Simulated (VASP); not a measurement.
# SnAs (Fm-3m) in VASP: a series of runs

Runs on SnAs. Level: PBEsol. Tasks: single point.

All numbers are computed with VASP 6.6.1; they aren't measurements. Logs are shortened: lines on timing, memory, paths and dates and some standing lists are left out, and cuts for length are marked.

**1. The cell of the first run**

Symmetry: Fm-3m, No. 225, cubic system. Conventional cell: a = 5.442 Å, b = 5.442 Å, c = 5.442 Å, α = 90.00°, β = 90.00°, γ = 90.00°. Sn (site symmetry m-3m) has 6 As at 2.72 Å within 3.6 Å. Within 3.6 Å of As (site symmetry m-3m) lie 6 Sn at 2.72 Å.

**2. Single point, PBEsol**

Input file INCAR:

```
ALGO = Normal
EDIFF = 1E-7
ENCUT = 520
GGA = PS
ISIF = 2
ISMEAR = -1
LASPH = True
LCHARG = True
LELF = True
LREAL = False
LVHAR = True
LWAVE = False
NBANDS = 16
NELM = 80
PREC = Accurate
SIGMA = 0.05
```

Input file KPOINTS:

```
k-points
0
Gamma
  14 14 14
```

Input file POSCAR:

```
SnAs
1.0
    0.0000000000      2.7209170484      2.7209170484
    2.7209170484      0.0000000000      2.7209170484
    2.7209170484      2.7209170484      0.0000000000
Sn As
1 1
Direct
    0.0000000000      0.0000000000      0.0000000000
    0.5000000000      0.5000000000      0.5000000000
```

Potentials or basis: VASP PAW PBE potentials, release 64 (Sn_d, As).

Launch:

```bash
> cat potpaw_PBE.64/Sn_d/POTCAR potpaw_PBE.64/As/POTCAR > POTCAR
> mpirun -np 1 vasp_std > vasp.out
```

OUTCAR:

```text
EDIFF = 1E-7
   ENCUT = 520
   GGA = PS
   ISIF = 2
   ISMEAR = -1
   LASPH = True
   LREAL = False
   NELM = 80
   PREC = Accurate

 ion  position               nearest neighbor table
   1  0.000  0.000  0.000-   2 2.72   2 2.72   2 2.72   2 2.72   2 2.72   2 2.72
   2  0.500  0.500  0.500-   1 2.72   1 2.72   1 2.72   1 2.72   1 2.72   1 2.72

  LATTYP: Found a face centered cubic cell.
 ALAT       =     5.4418340968

  Lattice vectors:

 A1 = (   0.0000000000,   2.7209170484,   2.7209170484)
 A2 = (   2.7209170484,   0.0000000000,   2.7209170484)
 A3 = (   2.7209170484,   2.7209170484,   0.0000000000)

Analysis of symmetry for initial positions (statically):
=====================================================================
 Subroutine PRICEL returns:
 Original cell was already a primitive cell.

 Routine SETGRP: Setting up the symmetry group for a
 face centered cubic supercell.

 Subroutine GETGRP returns: Found 48 space group operations
 (whereof 48 operations were pure point group operations)
 out of a pool of 48 trial point group operations.

The static configuration has the point symmetry O_h .

Analysis of symmetry for dynamics (positions and initial velocities):
=====================================================================
 Subroutine PRICEL returns:
 Original cell was already a primitive cell.

 Routine SETGRP: Setting up the symmetry group for a
 face centered cubic supercell.

 Subroutine GETGRP returns: Found 48 space group operations
 (whereof 48 operations were pure point group operations)
 out of a pool of 48 trial point group operations.

The dynamic configuration has the point symmetry O_h .

 Subroutine INISYM returns: Found 48 space group operations
 (whereof 48 operations are pure point group operations),
 and found     1 'primitive' translations

----------------------------------------------------------------------------------------

                                     Primitive cell

  volume of cell :      40.2880

  direct lattice vectors                    reciprocal lattice vectors
     0.000000000  2.720917048  2.720917048    -0.183761574  0.183761574  0.183761574
     2.720917048  0.000000000  2.720917048     0.183761574 -0.183761574  0.183761574
     2.720917048  2.720917048  0.000000000     0.183761574  0.183761574 -0.183761574

  length of vectors
     3.847957792  3.847957792  3.847957792     0.318284383  0.318284383  0.318284383

  position of ions in fractional coordinates (direct lattice)
     0.000000000  0.000000000  0.000000000
     0.500000000  0.500000000  0.500000000

  ion indices of the primitive-cell ions
   primitive index   ion index
                 1           1
                 2           2

----------------------------------------------------------------------------------------

 KPOINTS: k-points

Automatic generation of k-mesh.
 Grid dimensions read from file:
 generate k-points for:   14   14   14

 Generating k-lattice:

  Cartesian coordinates                     Fractional coordinates (reciprocal lattice)
    -0.013125827  0.013125827  0.013125827     0.071428571  0.000000000  0.000000000
     0.013125827 -0.013125827  0.013125827     0.000000000  0.071428571  0.000000000
     0.013125827  0.013125827 -0.013125827     0.000000000  0.000000000  0.071428571

  Length of vectors
     0.022734599  0.022734599  0.022734599

  Shift w.r.t. Gamma in fractional coordinates (k-lattice)
     0.000000000  0.000000000  0.000000000

 Subroutine IBZKPT returns following result:
 ===========================================

 Found    104 irreducible k-points:

 Following reciprocal coordinates:
            Coordinates               Weight
  0.000000  0.000000  0.000000      1.000000
  0.071429  0.000000  0.000000      8.000000
  0.142857  0.000000  0.000000      8.000000
  0.214286  0.000000  0.000000      8.000000
  0.285714  0.000000  0.000000      8.000000
  0.357143  0.000000  0.000000      8.000000
[... 16 lines left out ...]
  0.214286  0.142857  0.000000     24.000000
  0.285714  0.142857  0.000000     24.000000
 [... further k-points ...]
   k-points           NKPTS =    104   k-points in BZ     NKDIM =    104   number of bands    NBANDS=     16
   number of dos      NEDOS =    301   number of ions     NIONS =      2
   total plane-waves  NPLWV =  27000
   dimension x,y,z NGX =    30 NGY =   30 NGZ =   30
   dimension x,y,z NGXF=    60 NGYF=   60 NGZF=   60
   ions per type =               1   1
   NGX,Y,Z   is equivalent  to a cutoff of  12.96, 12.96, 12.96 a.u.
   NGXF,Y,Z  is equivalent  to a cutoff of  25.92, 25.92, 25.92 a.u.
 SYSTEM =  unknown system
   PREC   = accura    normal or accurate (medium, high low for compatibility)
   ISTART =      0    job   : 0-new  1-cont  2-samecut
   ICHARG =      2    charge: 1-file 2-atom 10-const
   ISPIN  =      1    spin polarized calculation?
   LNONCOLLINEAR =      F non collinear calculations
   LSORBIT =      F    spin-orbit coupling
[... 26 lines left out ...]
  Thomas-Fermi vector in A             =   2.407064
   LORBIT       =      0    0 simple, 1 ext, 2 COOP (PROOUT), +10 PAW based schemes
   GGA     = PS    functional components
   LHFCALC =     F    Hartree Fock is set to
   AEXX    =    0.0000 exact exchange contribution
   IVDW    =     0    specifies the selected vdW correction
   LEPSILON=     F    determine dielectric tensor
   LRPA    =     F    only Hartree local field effects (RPA)
 non-spin polarized calculation
  energy-cutoff  :      520.00
  volume of cell :       40.29
 maximum number of plane-waves:      1106
 NGX is ok and might be reduce to    30
   NGX = 15   NGY = 15   NGZ = 15

 number of electron      18.9999993 magnetization

 Free energy of the ion-electron system (eV)
  ---------------------------------------------------
  ext. energy  EPLUGINS =         0.00000000
  ---------------------------------------------------
  free energy    TOTEN  =        -9.28364030 eV

  energy without entropy =       -9.28088961  energy(sigma->0) =       -9.28226495

 E-fermi :   8.9389     XC(G=0): -11.1697

 val. band max:        8.9279879135   @ k =  -0.4286   0.1429   0.0000
 cond. band min:       8.9583078013   @ k =   0.2857   0.2143   0.0714
 fundamental gap:      0.0303198878
 Fermi energy:         8.9389498098

 k-point     1 :       0.0000    0.0000    0.0000
  band No.  band energies     occupation
      1     -12.7396      2.00000
      2     -12.7396      2.00000
      3     -12.7193      2.00000
      4     -12.7193      2.00000
      5     -12.7193      2.00000
      6      -5.6285      2.00000
[... 8 lines left out ...]
     15      15.0274      0.00000
     16      15.0274      0.00000

 k-point     2 :       0.0714    0.0000    0.0000
  band No.  band energies     occupation
      1     -12.7407      2.00000
      2     -12.7407      2.00000
      3     -12.7192      2.00000
      4     -12.7178      2.00000
      5     -12.7178      2.00000
      6      -5.5563      2.00000
[... 8 lines left out ...]
     15      15.0842      0.00000
     16      15.1255      0.00000

 k-point     3 :       0.1429    0.0000    0.0000
  band No.  band energies     occupation
      1     -12.7442      2.00000
      2     -12.7442      2.00000
      3     -12.7186      2.00000
      4     -12.7127      2.00000
      5     -12.7127      2.00000
      6      -5.3410      2.00000
[... 8 lines left out ...]
     15      15.4917      0.00000
     16      15.4917      0.00000

 k-point     4 :       0.2143    0.0000    0.0000
  band No.  band energies     occupation
      1     -12.7501      2.00000
      2     -12.7501      2.00000
      3     -12.7181      2.00000
      4     -12.7046      2.00000
      5     -12.7046      2.00000
      6      -4.9867      2.00000
[... 8 lines left out ...]
     15      16.1612      0.00000
     16      16.1612      0.00000
[... 324 lines left out ...]
 k-point    22 :       0.1429    0.1429    0.0000
  band No.  band energies     occupation
      1     -12.7551      2.00000
      2     -12.7348      2.00000
      3     -12.7242      2.00000
      4     -12.7087      2.00000
      5     -12.7087      2.00000
      6      -5.2428      2.00000
[... 8 lines left out ...]
     15      16.8558      0.00000
     16      16.8558      0.00000

 k-point    23 :       0.2143    0.1429    0.0000
  band No.  band energies     occupation
      1     -12.7631      2.00000
      2     -12.7350      2.00000
      3     -12.7253      2.00000
      4     -12.7033      2.00000
      5     -12.7018      2.00000
      6      -4.9800      2.00000
[... 8 lines left out ...]
     15      17.3213      0.00000
     16      17.4097      0.00000

 k-point    24 :       0.2857    0.1429    0.0000
  band No.  band energies     occupation
      1     -12.7709      2.00000
      2     -12.7391      2.00000
      3     -12.7242      2.00000
      4     -12.6977      2.00000
      5     -12.6926      2.00000
      6      -4.5823      2.00000
[... 8 lines left out ...]
     15      17.8476      0.00000
     16      18.1467      0.00000

 [... further k-points ...]

------------------------ aborting loop because EDIFF is reached ----------------------------------------

  FORCE on cell =-STRESS in cart. coord.  units (eV):
  Direction    XX          YY          ZZ          XY          YZ          ZX
  --------------------------------------------------------------------------------------
  -------------------------------------------------------------------------------------
  Total        3.8339568      3.8339568      3.8339568      0.0000000      0.0000000     -0.0000000
  in kB      152.4691195    152.4691195    152.4691195      0.0000000      0.0000000     -0.0000000
  external PRESSURE =     152.4691195 kB  Pullay stress =       0.0000000 kB

 VOLUME and BASIS-vectors are now :
 -----------------------------------------------------------------------------
  energy-cutoff  :      520.00
  volume of cell :       40.29
      direct lattice vectors                 reciprocal lattice vectors
     0.000000000  2.720917048  2.720917048    -0.183761574  0.183761574  0.183761574
     2.720917048  0.000000000  2.720917048     0.183761574 -0.183761574  0.183761574
     2.720917048  2.720917048  0.000000000     0.183761574  0.183761574 -0.183761574

 POSITION                                       TOTAL-FORCE (eV/Angst)
 -----------------------------------------------------------------------------------
      0.00000      0.00000      0.00000         0.000000     -0.000000      0.000000
      2.72092      2.72092      2.72092        -0.000000      0.000000     -0.000000
 -----------------------------------------------------------------------------------
    total drift:                               -0.000000      0.000000      0.000000

  FREE ENERGIE OF THE ION-ELECTRON SYSTEM (eV)
  ---------------------------------------------------
  free  energy   TOTEN  =        -9.2836402961 eV

  energy  without entropy=       -9.2808896111  energy(sigma->0) =       -9.28226495
```

Run time: 67 s. Hardware: 1 thread of Intel Xeon Platinum 8259CL at 2.50GHz (Skylake/Cascade Lake), shared host; peak memory 0.22 GiB.

What came out:

```
Free energy            : -9.2836 eV
Pressure               : 15.2 GPa
Band gap on the k mesh : zero (an odd number of electrons rules out a gap without spin polarisation)
```

Caveat: the PAW data sets were made with another functional, which shifts forces and pressure a little; spin-orbit coupling is left out, which moves the levels of the heavy elements.

**3. Single point, PBEsol**

This run uses another cell than the first one, of 20.96 Å³/atom.

Input file INCAR:

```
  PREC = Accurate
  ENCUT = 520
  EDIFF = 1E-6
  ISMEAR = -1
  SIGMA = 0.05
  LREAL = False
  LASPH = True
  NELM = 60
  ALGO = Normal
  ISIF = 2
  LWAVE = False
  LCHARG = False
  GGA = PS
  NBANDS = 16
```

Input file KPOINTS:

```
Automatic mesh
0
Gamma
  14 14 14
```

Input file POSCAR:

```
SnAs
1.0
    0.0000000000      2.7569793071      2.7569793071
    2.7569793071      0.0000000000      2.7569793071
    2.7569793071      2.7569793071      0.0000000000
Sn As
1 1
Direct
    0.0000000000      0.0000000000      0.0000000000
    0.5000000000      0.5000000000      0.5000000000
```

Potentials or basis: VASP PAW PBE potentials, release 64 (Sn_d, As).

Launch:

```bash
> cat potpaw_PBE.64/Sn_d/POTCAR potpaw_PBE.64/As/POTCAR > POTCAR
> mpirun -np 1 vasp_std > vasp.out
```

Wall time 59 s (1 thread of Intel Xeon Platinum 8259CL at 2.50GHz (Skylake/Cascade Lake), shared host); peak memory 0.22 GiB.

The run converged. Its results:

```
Free energy            : -9.4121 eV
Pressure               : 10.2 GPa
Band gap on the k mesh : zero (an odd number of electrons rules out a gap without spin polarisation)
```

Levels at points of the mesh, in eV from the Fermi level:
| k point | band 6 | band 7 | band 8 | band 9 | band 10 | band 11 | band 12 | band 13 |
| --- | --- | --- | --- | --- | --- | --- | --- | --- |
| (0.00, 0.00, 0.00) | -14.18 | -1.87 | -1.29 | -1.29 | -1.29 | 5.93 | 5.93 | 5.93 |
| (0.50, 0.00, 0.00) | -11.71 | -9.21 | -0.76 | -0.76 | 0.89 | 1.27 | 1.27 | 2.91 |
| (0.50, 0.50, 0.00) | -10.95 | -6.69 | -5.51 | -3.83 | -3.83 | 2.30 | 8.36 | 8.36 |

Caveat: the PAW data sets were made with another functional, which shifts forces and pressure a little; spin-orbit coupling is left out, which moves the levels of the heavy elements.

**4. Single point, PBEsol**

This run uses another cell than the first one, of 21.52 Å³/atom.

Input file INCAR:

```
SYSTEM = SnAs
PREC = Accurate ; ENCUT = 520
EDIFF = 1E-6 ; ISMEAR = -1
SIGMA = 0.05 ; LREAL = .FALSE.
LASPH = .TRUE. ; NELM = 100
ALGO = Normal ; ISIF = 2
LWAVE = .FALSE. ; LCHARG = .FALSE.
GGA = PS ; NBANDS = 16
```

Input file KPOINTS:

```
Automatic mesh
0
G
  14 14 14
  0 0 0
```

Input file POSCAR:

```
SnAs
1.0
    0.0000000000      2.7816017009      2.7816017009
    2.7816017009      0.0000000000      2.7816017009
    2.7816017009      2.7816017009      0.0000000000
Sn As
1 1
Direct
    0.0000000000      0.0000000000      0.0000000000
    0.5000000000      0.5000000000      0.5000000000
```

Launch:

```bash
> cat potpaw_PBE.64/Sn_d/POTCAR potpaw_PBE.64/As/POTCAR > POTCAR
> mpirun -np 1 vasp_std > vasp.out
```

Wall time 67 s (1 thread of Intel Xeon Platinum 8259CL at 2.50GHz (Skylake/Cascade Lake), shared host); peak memory 0.22 GiB.

The run converged. Its results:

```yaml
Free_energy: -9.4735 eV
Pressure: 7.2 GPa
Band_gap_on_the_k_mesh: zero (an odd number of electrons rules out a gap without spin polarisation)
```

Levels at points of the mesh, in eV from the Fermi level:
| k point | band 5 | band 6 | band 7 | band 8 | band 9 | band 10 | band 11 | band 12 | band 13 | band 14 |
| --- | --- | --- | --- | --- | --- | --- | --- | --- | --- | --- |
| (0.00, 0.00, 0.00) | -21.53 | -13.92 | -2.07 | -1.23 | -1.23 | -1.23 | 5.83 | 5.83 | 5.83 | 5.96 |
| (0.50, 0.00, 0.00) | -21.50 | -11.55 | -9.02 | -0.72 | -0.72 | 0.88 | 1.30 | 1.30 | 2.78 | 10.23 |
| (0.50, 0.50, 0.00) | -21.49 | -10.84 | -6.48 | -5.52 | -3.69 | -3.69 | 2.40 | 8.17 | 8.17 | 9.81 |

Caveat: the PAW data sets were made with another functional, which shifts forces and pressure a little; spin-orbit coupling is left out, which moves the levels of the heavy elements.

**5. Single point, PBEsol**

This run uses another cell than the first one, of 22.18 Å³/atom.

Input file INCAR:

```
PREC = Accurate ; ENCUT = 520
EDIFF = 1E-7 ; ISMEAR = -1
SIGMA = 0.05 ; LREAL = F
LASPH = T ; NELM = 80
ALGO = Normal ; ISIF = 2
LWAVE = F ; LCHARG = T
GGA = PS ; LELF = T
LVHAR = T ; NBANDS = 16
```

Input file KPOINTS:

```
Automatic mesh
0
Gamma
  14 14 14
```

Input file POSCAR:

```
SnAs
1.0
    0.0000000000      2.8096838452      2.8096838452
    2.8096838452      0.0000000000      2.8096838452
    2.8096838452      2.8096838452      0.0000000000
Sn As
1 1
Direct
    0.0000000000      0.0000000000      0.0000000000
    0.5000000000      0.5000000000      0.5000000000
```

Launch:

```bash
> cat potpaw_PBE.64/Sn_d/POTCAR potpaw_PBE.64/As/POTCAR > POTCAR
> mpirun -np 1 vasp_std > vasp.out
```

It took 67 s on 1 thread of Intel Xeon Platinum 8259CL at 2.50GHz (Skylake/Cascade Lake), shared host; peak memory 0.22 GiB.

The run converged. Its results:

- Free energy: -9.5202 eV
- Pressure: 4.2 GPa
- Band gap on the k mesh: zero (an odd number of electrons rules out a gap without spin polarisation)

Levels at points of the mesh, in eV from the Fermi level:
```csv
k point,band 7,band 8,band 9,band 10,band 11,band 12
"(0.00, 0.00, 0.00)",-2.28,-1.17,-1.17,-1.17,5.71,5.71
"(0.50, 0.00, 0.00)",-8.82,-0.67,-0.67,0.88,1.33,1.33
"(0.50, 0.50, 0.00)",-6.23,-5.52,-3.54,-3.54,2.52,7.95
```

Caveat: the PAW data sets were made with another functional, which shifts forces and pressure a little; spin-orbit coupling is left out, which moves the levels of the heavy elements.

**6. Single point, PBEsol**

This run uses another cell than the first one, of 22.71 Å³/atom.

Input file INCAR:

```
PREC     = Accurate       # precision mode
ENCUT    = 520            # plane-wave cutoff, eV
EDIFF    = 1E-6           # SCF threshold, eV
ISMEAR   = -1             # smearing method
SIGMA    = 0.05           # smearing width, eV
LREAL    = False          # projectors in reciprocal space
LASPH    = True           # aspherical terms in the spheres
NELM     = 80             # most SCF steps
ALGO     = Normal         # electronic algorithm
ISIF     = 2              # what is computed and relaxed
LWAVE    = False          # write WAVECAR
LCHARG   = False          # write CHGCAR
GGA      = PS             # functional
NBANDS   = 16             # bands
```

KPOINTS is that of step 5.

Input file POSCAR:

```
SnAs
1.0
    0.0000000000      2.8317969016      2.8317969016
    2.8317969016      0.0000000000      2.8317969016
    2.8317969016      2.8317969016      0.0000000000
Sn As
1 1
Direct
    0.0000000000      0.0000000000      0.0000000000
    0.5000000000      0.5000000000      0.5000000000
```

Potentials or basis: VASP PAW PBE potentials, release 64 (Sn_d, As).

Launch:

```bash
> cat potpaw_PBE.64/Sn_d/POTCAR potpaw_PBE.64/As/POTCAR > POTCAR
> mpirun -np 1 vasp_std > vasp.out
```

It took 57 s on 1 thread of Intel Xeon Platinum 8259CL at 2.50GHz (Skylake/Cascade Lake), shared host; peak memory 0.22 GiB.

The run converged. Its results:

```yaml
Free_energy: -9.5411 eV
Pressure: 2.1 GPa
Band_gap_on_the_k_mesh: zero (an odd number of electrons rules out a gap without spin polarisation)
```

Levels at points of the mesh, in eV from the Fermi level:
| k point | band 7 | band 8 | band 9 | band 10 | band 11 | band 12 |
| --- | --- | --- | --- | --- | --- | --- |
| (0.00, 0.00, 0.00) | -2.44 | -1.12 | -1.12 | -1.12 | 5.62 | 5.62 |
| (0.50, 0.00, 0.00) | -8.67 | -0.63 | -0.63 | 0.88 | 1.36 | 1.36 |
| (0.50, 0.50, 0.00) | -6.05 | -5.51 | -3.42 | -3.42 | 2.60 | 7.78 |

Caveat: the PAW data sets were made with another functional, which shifts forces and pressure a little; spin-orbit coupling is left out, which moves the levels of the heavy elements.

**7. Summary**

| cell | gap on the mesh (eV) | pressure (GPa) |
| --- | --- | --- |
| a = 3.848 Å, angles 60.0°, 2 atoms | none | 15.2 |
| a = 3.899 Å, angles 60.0°, 2 atoms | none | 10.2 |
| a = 3.934 Å, angles 60.0°, 2 atoms | none | 7.2 |
| a = 3.973 Å, angles 60.0°, 2 atoms | none | 4.2 |
| a = 4.005 Å, angles 60.0°, 2 atoms | none | 2.1 |

Alike in all rows: task single point; level PBEsol; potentials or basis VASP PAW PBE potentials, release 64 (Sn_d, As); no spin polarisation; k mesh 14 × 14 × 14; cutoff (eV) 520; smearing fermi-dirac 0.05 eV.

Caveats: the PAW data sets were made with another functional, which shifts forces and pressure a little; spin-orbit coupling is left out, which moves the levels of the heavy elements.

Absolute energies hang on the potentials; compare differences alone.
